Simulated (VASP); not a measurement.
## LuH2: cell size and functional

Aim: relax LuH2 at several levels of theory and compare the cells. The starting structure is a measured crystal structure from the Crystallography Open Database. The first relaxation on each setting starts from this cell expanded by 3 % in volume.

Program: VASP 6.6.1. Level of theory: Kohn-Sham DFT with plane waves and PAW; PBEsol, LDA, PBE, PBEsol + D3(BJ), r2SCAN, r2SCAN + rVV10, vdW-DF-cx and TPSS. Results are calculated unless marked as measured.

**1. Set-up**

The structure is cubic, space group Fm-3m (No. 225). Conventional cell: a = 5.033 Å, b = 5.033 Å, c = 5.033 Å, α = 90.00°, β = 90.00°, γ = 90.00°. Nearest to Lu lie 8 H at 2.18 Å. Nearest to H lie 4 Lu at 2.18 Å. Farther neighbours are not listed.

As a file:

```xyz
3
Lattice="0.0000 2.5165 2.5165 2.5165 0.0000 2.5165 2.5165 2.5165 0.0000" Properties=species:S:1:pos:R:3 pbc="T T T"
Lu    0.0000    0.0000    0.0000
H     3.7748    3.7748    3.7748
H     1.2583    1.2583    1.2583
```

**2. Relaxation with PBEsol**

PBEsol restores the gradient expansion of exchange and is tuned for the cells of solids. This run starts from the cell of an earlier relaxation, which isn't shown; the restart sets up the plane waves anew.

INCAR

```
SYSTEM = LuH2
PREC = Accurate
ENCUT = 450
EDIFF = 1E-06
NELM = 100
ISMEAR = 1
SIGMA = 0.15
LREAL = .FALSE.
ALGO = Normal
GGA = PS
NBANDS = 11
LORBIT = 11
LWAVE = .FALSE.
LCHARG = .FALSE.
KPAR = 2
IBRION = 2
NSW = 50
ISIF = 3
EDIFFG = -0.004
```

POSCAR

```
LuH2
1.0
    0.0000000000      2.4793132046      2.4793132046
    2.4793132046      0.0000000000      2.4793132046
    2.4793132046      2.4793132046      0.0000000000
Lu H
1 2
Direct
    0.0000000000      0.0000000000      0.0000000000
    0.7500000000      0.7500000000      0.7500000000
    0.2500000000      0.2500000000      0.2500000000
```

KPOINTS

```
Automatic mesh
0
Gamma
12 12 12
0 0 0
```

PAW data sets: Lu_3 and H (PBE family, release 64).

Command:

```
$ mpirun -np 2 vasp_std
```

What it wrote:

```text
[banner, memory and clock lines left out]
running    2 mpi-ranks, on    1 nodes
 distrk:  each k-point on    1 cores,    2 groups
 distr:  one band on    1 cores,    1 groups

 POSCAR found type information on POSCAR LuH
 POSCAR found :  2 types and       3 ions
|                                                                             |
|               ----> ADVICE to this user running VASP <----                  |
|                                                                             |
|     You enforced a specific xc type in the INCAR file but a different       |
|     [... a line on the potential file left out ...]
|     I HOPE YOU KNOW WHAT YOU ARE DOING!                                     |
|                                                                             |

 LDA part: xc-table for (Slater+PW92), standard interpolation
 POSCAR, INCAR and KPOINTS ok, starting setup
 FFT: planning ... GRIDC
 FFT: planning ... GRID_SOFT
 FFT: planning ... GRID
 WAVECAR not read
 entering main loop
       N       E                     dE             d eps       ncg     rms          rms(c)
DAV:   1     0.125922983004E+02    0.12592E+02   -0.49986E+03  2478   0.969E+02
DAV:   2    -0.135632637270E+02   -0.26156E+02   -0.25029E+02  2586   0.366E+02
DAV:   3    -0.142277833532E+02   -0.66452E+00   -0.65919E+00  2511   0.468E+01
DAV:   4    -0.142317446673E+02   -0.39613E-02   -0.39602E-02  2590   0.162E+00
DAV:   5    -0.142317548487E+02   -0.10181E-04   -0.10180E-04  2207   0.737E-02    0.262E+01
DAV:   6    -0.138027150145E+02    0.42904E+00   -0.35602E-01  2576   0.901E+00    0.164E+01
DAV:   7    -0.137098529867E+02    0.92862E-01   -0.55356E-01  2555   0.108E+01    0.180E+00
DAV:   8    -0.136968074787E+02    0.13046E-01   -0.57880E-02  2629   0.378E+00    0.236E-01
DAV:   9    -0.136965562491E+02    0.25123E-03   -0.21066E-03  2577   0.591E-01    0.811E-02
DAV:  10    -0.136965545881E+02    0.16610E-05   -0.16513E-04  2570   0.163E-01    0.872E-02
DAV:  11    -0.136965508092E+02    0.37790E-05   -0.18631E-05  2594   0.681E-02    0.898E-03
DAV:  12    -0.136965509820E+02   -0.17282E-06   -0.51159E-07  1032   0.753E-03
   1 F= -.13696551E+02 E0= -.13696672E+02  d E =-.136966E+02
 curvature:   0.00 expect dE= 0.000E+00 dE for cont linesearch  0.000E+00
 trial: gam= 0.00000 g(F)=  0.263E-47 g(S)=  0.119E-04 ort = 0.000E+00 (trialstep = 0.100E+01)
 search vector abs. value=  0.119E-04
 bond charge predicted
       N       E                     dE             d eps       ncg     rms          rms(c)
DAV:   1    -0.136965759973E+02   -0.25188E-04   -0.53525E-04  1641   0.730E-01    0.365E-02
DAV:   2    -0.136965638308E+02    0.12166E-04   -0.21965E-05  2484   0.890E-02    0.201E-02
DAV:   3    -0.136965585118E+02    0.53190E-05   -0.13322E-05  2466   0.852E-02    0.103E-02
DAV:   4    -0.136965585719E+02   -0.60090E-07   -0.34709E-07   948   0.683E-03
   2 F= -.13696559E+02 E0= -.13696679E+02  d E =-.758994E-05
 trial-energy change:   -0.000008  1 .order   -0.000007   -0.000012   -0.000002
 step:   1.2562(harm=  1.2562)  dis= 0.00000  next Energy=   -13.696558 (dE=-0.746E-05)
 reached required accuracy - stopping structural energy minimisation
```

It took 5.2 s on 2 MPI ranks of Intel Xeon 6975P-C (Granite Rapids), shared host; peak memory 0.3 GiB; 9 s of CPU time.

Lines that name or quote the potential files are left out of all logs, and their timing lines are given in words.

OUTCAR, selected parts (step 2):

```text
ion  position               nearest neighbor table
   1  0.000  0.000  0.000-   2 2.15   2 2.15   2 2.15   3 2.15   3 2.15   3 2.15   3 2.15   2 2.15

  LATTYP: Found a face centered cubic cell.
 ALAT       =     4.9586264092

 Subroutine GETGRP returns: Found 48 space group operations
 (whereof 48 operations were pure point group operations)

The static configuration has the point symmetry O_h .

 Found     72 irreducible k-points:

   k-points           NKPTS =     72   k-points in BZ     NKDIM =     72   number of bands    NBANDS=     11

   dimension x,y,z NGX =    24 NGY =   24 NGZ =   24
   dimension x,y,z NGXF=    48 NGYF=   48 NGZF=   48

   ENCUT  =  450.0 eV  33.07 Ry    5.75 a.u.   6.06  6.06  6.06*2*pi/ulx,y,z

   NELECT =      11.0000    total number of electrons

 k-points in reciprocal lattice and weights: Automatic mesh
   0.00000000  0.00000000  0.00000000       0.001
   0.08333333  0.00000000  0.00000000       0.005
   0.16666667  0.00000000  0.00000000       0.005
   0.25000000  0.00000000  0.00000000       0.005
   0.33333333  0.00000000  0.00000000       0.005
   0.41666667  0.00000000  0.00000000       0.005
   0.50000000  0.00000000  0.00000000       0.002
   0.08333333  0.08333333  0.00000000       0.003
   0.16666667  0.08333333  0.00000000       0.014
[...]
-0.33333333  0.50000000  0.16666667       0.007
  -0.25000000  0.50000000  0.25000000       0.003

 average (electrostatic) potential at core
       1 -31.6664       2 -33.2087       3 -33.2087

 E-fermi :   3.1012

 k-point     1 :       0.0000    0.0000    0.0000
  band No.  band energies     occupation
      1     -23.1053      2.00000
      2     -23.1053      2.00000
      3     -23.1053      2.00000
      4      -6.2751      2.00000
      5       2.4125      2.00000
      6       4.6687     -0.00000
      7       4.6687     -0.00000
      8       4.6687     -0.00000
      9       7.6687      0.00000
     10       7.6687      0.00000
    ...

 k-point     2 :       0.0833    0.0000    0.0000
  band No.  band energies     occupation
      1     -23.1430      2.00000
      2     -23.1098      2.00000
      3     -23.1098      2.00000
      4      -6.1014      2.00000
      5       1.6990      2.00000
      6       4.7623     -0.00000
      7       4.7623     -0.00000
      8       5.5824     -0.00000
      9       7.5425      0.00000
     10       7.5425      0.00000
    ...

 k-point     3 :       0.1667    0.0000    0.0000
  band No.  band energies     occupation
      1     -23.2443      2.00000
      2     -23.1220      2.00000
      3     -23.1220      2.00000
      4      -5.6132      2.00000
      5       0.6461      2.00000
      6       4.9709     -0.00000
      7       4.9709     -0.00000
      8       7.1454      0.00000
      9       7.3403      0.00000
     10       7.3403      0.00000
    ...

  Total       -0.0032004     -0.0032004     -0.0032004      0.0000000      0.0000000      0.0000000
  in kB       -0.1683539     -0.1683539     -0.1683539      0.0000000      0.0000000      0.0000000
  external PRESSURE =      -0.1683539 kB  Pullay stress =       0.0000000 kB

  energy-cutoff  :      450.00
  volume of cell :       30.46
      direct lattice vectors                 reciprocal lattice vectors
     0.000000000  2.478687638  2.478687638    -0.201719649  0.201719649  0.201719649
     2.478687638  0.000000000  2.478687638     0.201719649 -0.201719649  0.201719649
     2.478687638  2.478687638  0.000000000     0.201719649  0.201719649 -0.201719649

 POSITION                                       TOTAL-FORCE (eV/Angst)
 -----------------------------------------------------------------------------------
      2.47869      0.00000      2.47869        -0.000000     -0.000000     -0.000000
      3.71803      3.71803      3.71803        -0.000000     -0.000000     -0.000000
      1.23934      1.23934      1.23934         0.000000      0.000000      0.000000
 -----------------------------------------------------------------------------------
    total drift:                               -0.000000      0.000000      0.000000

  FREE ENERGIE OF THE ION-ELECTRON SYSTEM (eV)
  ---------------------------------------------------
  free  energy   TOTEN  =       -13.6965585719 eV

  energy  without entropy=      -13.6969210023  energy(sigma->0) =      -13.69667938

 reached required accuracy - stopping structural energy minimisation

 total charge
# of ion       s       p       d       tot
------------------------------------------
    1        0.361   6.688   1.169   8.219
    2        0.564   0.008   0.000   0.573
    3        0.564   0.008   0.000   0.573
--------------------------------------------------
tot          1.490   6.705   1.169   9.365

[... 3 further parts left out ...]
```

The data set Lu_3 holds the 4f electrons frozen in the core, so no f bands or f moments appear. This run has no spin polarisation. Its electron count is odd, so without a moment it is a metal by construction. The PAW data sets were made with PBE, which is usual practice but a small mismatch for other functionals. The run keeps the 48 symmetry operations of its start, so it cannot find a distortion of lower symmetry.

With PBEsol the relaxed cell holds 10.153 Å³ an atom, -4.44 % against the measured cell, with a = 4.957 Å.

**3. Relaxation with LDA**

LDA, the lowest rung, knows the local density alone. This run starts from the cell of an earlier relaxation, which isn't shown; the restart sets up the plane waves anew.

INCAR, as its differences from that of step 2:

```diff
@@ -9,3 +9,3 @@
 ALGO = Normal
-GGA = PS
+GGA = CA
 NBANDS = 11
```

POSCAR

```
LuH2
1.0
    0.0000000000      2.4596578345      2.4596578345
    2.4596578345      0.0000000000      2.4596578345
    2.4596578345      2.4596578345      0.0000000000
Lu H
1 2
Direct
    0.0000000000      0.0000000000      0.0000000000
    0.7500000000      0.7500000000      0.7500000000
    0.2500000000      0.2500000000      0.2500000000
```

KPOINTS is that of step 2.

Command:

```
$ mpirun -np 2 vasp_std
```

What it wrote:

```text
[banner, memory and clock lines left out]
running    2 mpi-ranks, on    1 nodes
[...]
[... a notice as in an earlier step ...]

 LDA part: xc-table for (Slater(with rela. corr.)+CA(PZ))
 , standard interpolation
 POSCAR, INCAR and KPOINTS ok, starting setup
[...]
entering main loop
       N       E                     dE             d eps       ncg     rms          rms(c)
DAV:   1     0.129456013561E+02    0.12946E+02   -0.50265E+03  2475   0.973E+02
DAV:   2    -0.138311555030E+02   -0.26777E+02   -0.25532E+02  2526   0.374E+02
DAV:   3    -0.145591185454E+02   -0.72796E+00   -0.72554E+00  2490   0.537E+01
DAV:   4    -0.145638522388E+02   -0.47337E-02   -0.47326E-02  2465   0.184E+00
[...]
DAV:  10    -0.140376418599E+02    0.39092E-05   -0.15239E-04  2586   0.162E-01    0.818E-02
DAV:  11    -0.140376370723E+02    0.47876E-05   -0.16495E-05  2578   0.644E-02    0.236E-03
DAV:  12    -0.140376371350E+02   -0.62656E-07   -0.45249E-07  1059   0.770E-03
   1 F= -.14037637E+02 E0= -.14037735E+02  d E =-.140376E+02
[...]
N       E                     dE             d eps       ncg     rms          rms(c)
DAV:   1    -0.140376788178E+02   -0.41745E-04   -0.93390E-04  1641   0.970E-01    0.534E-02
DAV:   2    -0.140376582650E+02    0.20553E-04   -0.38305E-05  2490   0.119E-01    0.300E-02
DAV:   3    -0.140376490262E+02    0.92388E-05   -0.23004E-05  2442   0.115E-01    0.141E-02
DAV:   4    -0.140376489395E+02    0.86727E-07   -0.59697E-07   981   0.911E-03
   2 F= -.14037649E+02 E0= -.14037746E+02  d E =-.118045E-04
 trial-energy change:   -0.000012  1 .order   -0.000012   -0.000021   -0.000002
 step:   1.1217(harm=  1.1217)  dis= 0.00000  next Energy=   -14.037649 (dE=-0.118E-04)
 reached required accuracy - stopping structural energy minimisation
```

Run time: 4.8 s. Hardware: 2 MPI ranks; peak memory 0.27 GiB; 8.1 s of CPU time.

From OUTCAR (step 3):

```text
  Total       -0.0022644     -0.0022644     -0.0022644      0.0000000     -0.0000000      0.0000000
  in kB       -0.1220270     -0.1220270     -0.1220270      0.0000000     -0.0000000      0.0000000
  external PRESSURE =      -0.1220270 kB  Pullay stress =       0.0000000 kB

 POSITION                                       TOTAL-FORCE (eV/Angst)
 -----------------------------------------------------------------------------------
      2.45883      2.45883      0.00000         0.000000      0.000000      0.000000
      3.68825      3.68825      3.68825        -0.000000     -0.000000      0.000000
      1.22942      1.22942      1.22942        -0.000000     -0.000000     -0.000000
 -----------------------------------------------------------------------------------
    total drift:                               -0.000000      0.000000      0.000000

  FREE ENERGIE OF THE ION-ELECTRON SYSTEM (eV)
  ---------------------------------------------------
  free  energy   TOTEN  =       -14.0376489395 eV

  energy  without entropy=      -14.0379393782  energy(sigma->0) =      -14.03774575

[... 2 parts as in an earlier step ...]

[... 2 further parts left out ...]
[key lines of the parts left out:]
E-fermi :   3.0366
```

With LDA the relaxed cell holds 9.910 Å³ an atom, -6.72 % against the measured cell, with a = 4.918 Å. That is -2.38 % from PBEsol.

**4. Relaxation with PBE**

PBE, the usual starting point, adds the gradient of the density. This run starts from the cell of an earlier relaxation, which isn't shown; the restart sets up the plane waves anew.

INCAR, as its differences from that of step 3:

```diff
@@ -9,3 +9,3 @@
 ALGO = Normal
-GGA = CA
+GGA = PE
 NBANDS = 11
```

POSCAR

```
LuH2
1.0
    0.0000000000      2.5076771313      2.5076771313
    2.5076771313      0.0000000000      2.5076771313
    2.5076771313      2.5076771313      0.0000000000
Lu H
1 2
Direct
    0.0000000000      0.0000000000      0.0000000000
    0.7500000000      0.7500000000      0.7500000000
    0.2500000000      0.2500000000      0.2500000000
```

KPOINTS is that of step 3.

Command:

```
$ mpirun -np 2 vasp_std
```

What it wrote:

```text
[banner, memory and clock lines left out]
running    2 mpi-ranks, on    1 nodes
[...]
LDA part: xc-table for (Slater+PW92), standard interpolation
 POSCAR, INCAR and KPOINTS ok, starting setup
[...]
entering main loop
       N       E                     dE             d eps       ncg     rms          rms(c)
DAV:   1     0.140770488710E+02    0.14077E+02   -0.48687E+03  2466   0.949E+02
DAV:   2    -0.131055566101E+02   -0.27183E+02   -0.25911E+02  2552   0.388E+02
DAV:   3    -0.138598872448E+02   -0.75433E+00   -0.75148E+00  2553   0.557E+01
DAV:   4    -0.138645276849E+02   -0.46404E-02   -0.46387E-02  2503   0.182E+00
[...]
DAV:  10    -0.132592380507E+02   -0.45564E-05   -0.20389E-04  2579   0.171E-01    0.870E-02
DAV:  11    -0.132592365012E+02    0.15495E-05   -0.19932E-05  2636   0.702E-02    0.138E-02
DAV:  12    -0.132592366877E+02   -0.18644E-06   -0.47944E-07  1118   0.104E-02
   1 F= -.13259237E+02 E0= -.13259371E+02  d E =-.132592E+02
[...]
reached required accuracy - stopping structural energy minimisation
```

The job ended after 7.4 s (2 MPI ranks; peak memory 0.32 GiB).

OUTCAR, selected parts (step 4):

```text
  Total       -0.0076982     -0.0076982     -0.0076982     -0.0000000     -0.0000000      0.0000000
  in kB       -0.3910715     -0.3910715     -0.3910715     -0.0000000     -0.0000000      0.0000000
  external PRESSURE =      -0.3910715 kB  Pullay stress =       0.0000000 kB

 POSITION                                       TOTAL-FORCE (eV/Angst)
 -----------------------------------------------------------------------------------
      0.00000      0.00000      0.00000         0.000000      0.000000      0.000000
      3.76152      3.76152      3.76152         0.000000      0.000000      0.000000
      1.25384      1.25384      1.25384        -0.000000     -0.000000     -0.000000
 -----------------------------------------------------------------------------------
    total drift:                               -0.000000     -0.000000      0.000000

  FREE ENERGIE OF THE ION-ELECTRON SYSTEM (eV)
  ---------------------------------------------------
  free  energy   TOTEN  =       -13.2592366877 eV

  energy  without entropy=      -13.2596383053  energy(sigma->0) =      -13.25937056

[... 2 parts as in an earlier step ...]

[... 2 further parts left out ...]
[key lines of the parts left out:]
E-fermi :   3.1506
```

With PBE the relaxed cell holds 10.513 Å³ an atom, -1.05 % against the measured cell, with a = 5.015 Å. That is +3.55 % from PBEsol.

**5. Relaxation with PBEsol + D3(BJ)**

D3 with Becke-Johnson damping keeps a finite attraction at short range. This run starts from the cell of an earlier relaxation, which isn't shown; the restart sets up the plane waves anew.

INCAR, as its differences from that of step 4:

```diff
@@ -9,3 +9,4 @@
 ALGO = Normal
-GGA = PE
+GGA = PS
+IVDW = 12
 NBANDS = 11
```

POSCAR

```
LuH2
1.0
    0.0000000000      2.4546098822      2.4546098822
    2.4546098822      0.0000000000      2.4546098822
    2.4546098822      2.4546098822      0.0000000000
Lu H
1 2
Direct
    0.0000000000      0.0000000000      0.0000000000
    0.7500000000      0.7500000000      0.7500000000
    0.2500000000      0.2500000000      0.2500000000
```

KPOINTS is that of step 4.

Command:

```
$ mpirun -np 2 vasp_std
```

What it wrote:

```text
[banner, memory and clock lines left out]
running    2 mpi-ranks, on    1 nodes
[...]
[... a notice as in an earlier step ...]

 LDA part: xc-table for (Slater+PW92), standard interpolation
 POSCAR, INCAR and KPOINTS ok, starting setup
[...]
entering main loop
       N       E                     dE             d eps       ncg     rms          rms(c)
DAV:   1     0.131739530788E+02    0.13174E+02   -0.50803E+03  2486   0.975E+02
DAV:   2    -0.135538144086E+02   -0.26728E+02   -0.25664E+02  2553   0.382E+02
DAV:   3    -0.142194417074E+02   -0.66563E+00   -0.66390E+00  2492   0.506E+01
DAV:   4    -0.142231538245E+02   -0.37121E-02   -0.37110E-02  2514   0.170E+00
[...]
DAV:  10    -0.136865775651E+02    0.25391E-05   -0.15228E-04  2564   0.160E-01    0.851E-02
DAV:  11    -0.136865740512E+02    0.35139E-05   -0.16861E-05  2603   0.649E-02    0.734E-03
DAV:  12    -0.136865742259E+02   -0.17470E-06   -0.52272E-07  1011   0.675E-03
   1 F= -.14276984E+02 E0= -.14277078E+02  d E =-.142770E+02
[...]
N       E                     dE             d eps       ncg     rms          rms(c)
DAV:   1    -0.136858840541E+02    0.69000E-03   -0.14559E-03  1617   0.121E+00    0.640E-02
DAV:   2    -0.136858514530E+02    0.32601E-04   -0.60611E-05  2487   0.148E-01    0.353E-02
DAV:   3    -0.136858369612E+02    0.14492E-04   -0.36169E-05  2448   0.143E-01    0.175E-02
DAV:   4    -0.136858370304E+02   -0.69188E-07   -0.10662E-06  1279   0.110E-02
   2 F= -.14277003E+02 E0= -.14277096E+02  d E =-.186997E-04
 trial-energy change:   -0.000019  1 .order   -0.000018   -0.000033   -0.000004
 step:   1.1304(harm=  1.1304)  dis= 0.00000  next Energy=   -14.277003 (dE=-0.185E-04)
 reached required accuracy - stopping structural energy minimisation
```

It took 5.4 s on 2 MPI ranks; peak memory 0.32 GiB.

OUTCAR, selected parts (step 5):

```text
 Edisp (eV)   -0.59041

 Edisp (eV)   -0.59117

  Total      -0.00301    -0.00301    -0.00301     0.00000     0.00000    -0.00000
  in kB      -0.16305    -0.16305    -0.16305     0.00000     0.00000    -0.00000
  external pressure =       -0.16 kB  Pullay stress =        0.00 kB

 POSITION                                       TOTAL-FORCE (eV/Angst)
 -----------------------------------------------------------------------------------
      4.90716      4.90716      4.90716         0.000000     -0.000000      0.000000
      3.68037      3.68037      3.68037        -0.000000      0.000000     -0.000000
      1.22679      1.22679      1.22679         0.000000     -0.000000      0.000000
 -----------------------------------------------------------------------------------
    total drift:                               -0.000000     -0.000000      0.000000

  FREE ENERGIE OF THE ION-ELECTRON SYSTEM (eV)
  ---------------------------------------------------
  free  energy   TOTEN  =       -14.2770029576 eV

  energy  without entropy=      -14.2772822234  energy(sigma->0) =      -14.27709605

[... 2 parts as in an earlier step ...]

[... 2 further parts left out ...]
[key lines of the parts left out:]
E-fermi :   3.2160
```

With PBEsol + D3(BJ) the relaxed cell holds 9.847 Å³ an atom, -7.31 % against the measured cell, with a = 4.907 Å. That is -3.01 % from PBEsol.

(Part 1 of 2 ends here.)

[Lines on the potential files, build, host, timing and source positions are cut from VASP's logs without a mark.]

[Logs are printed without paths, hosts, clocks, repeated set-up lines and the standing remarks that a program may print on its own settings, such as how far it seeks lower states.]

[Hosts, paths, dates, database ids (printed as entryN), source tags and the programs' standing remarks are cut or masked in the printed files.]
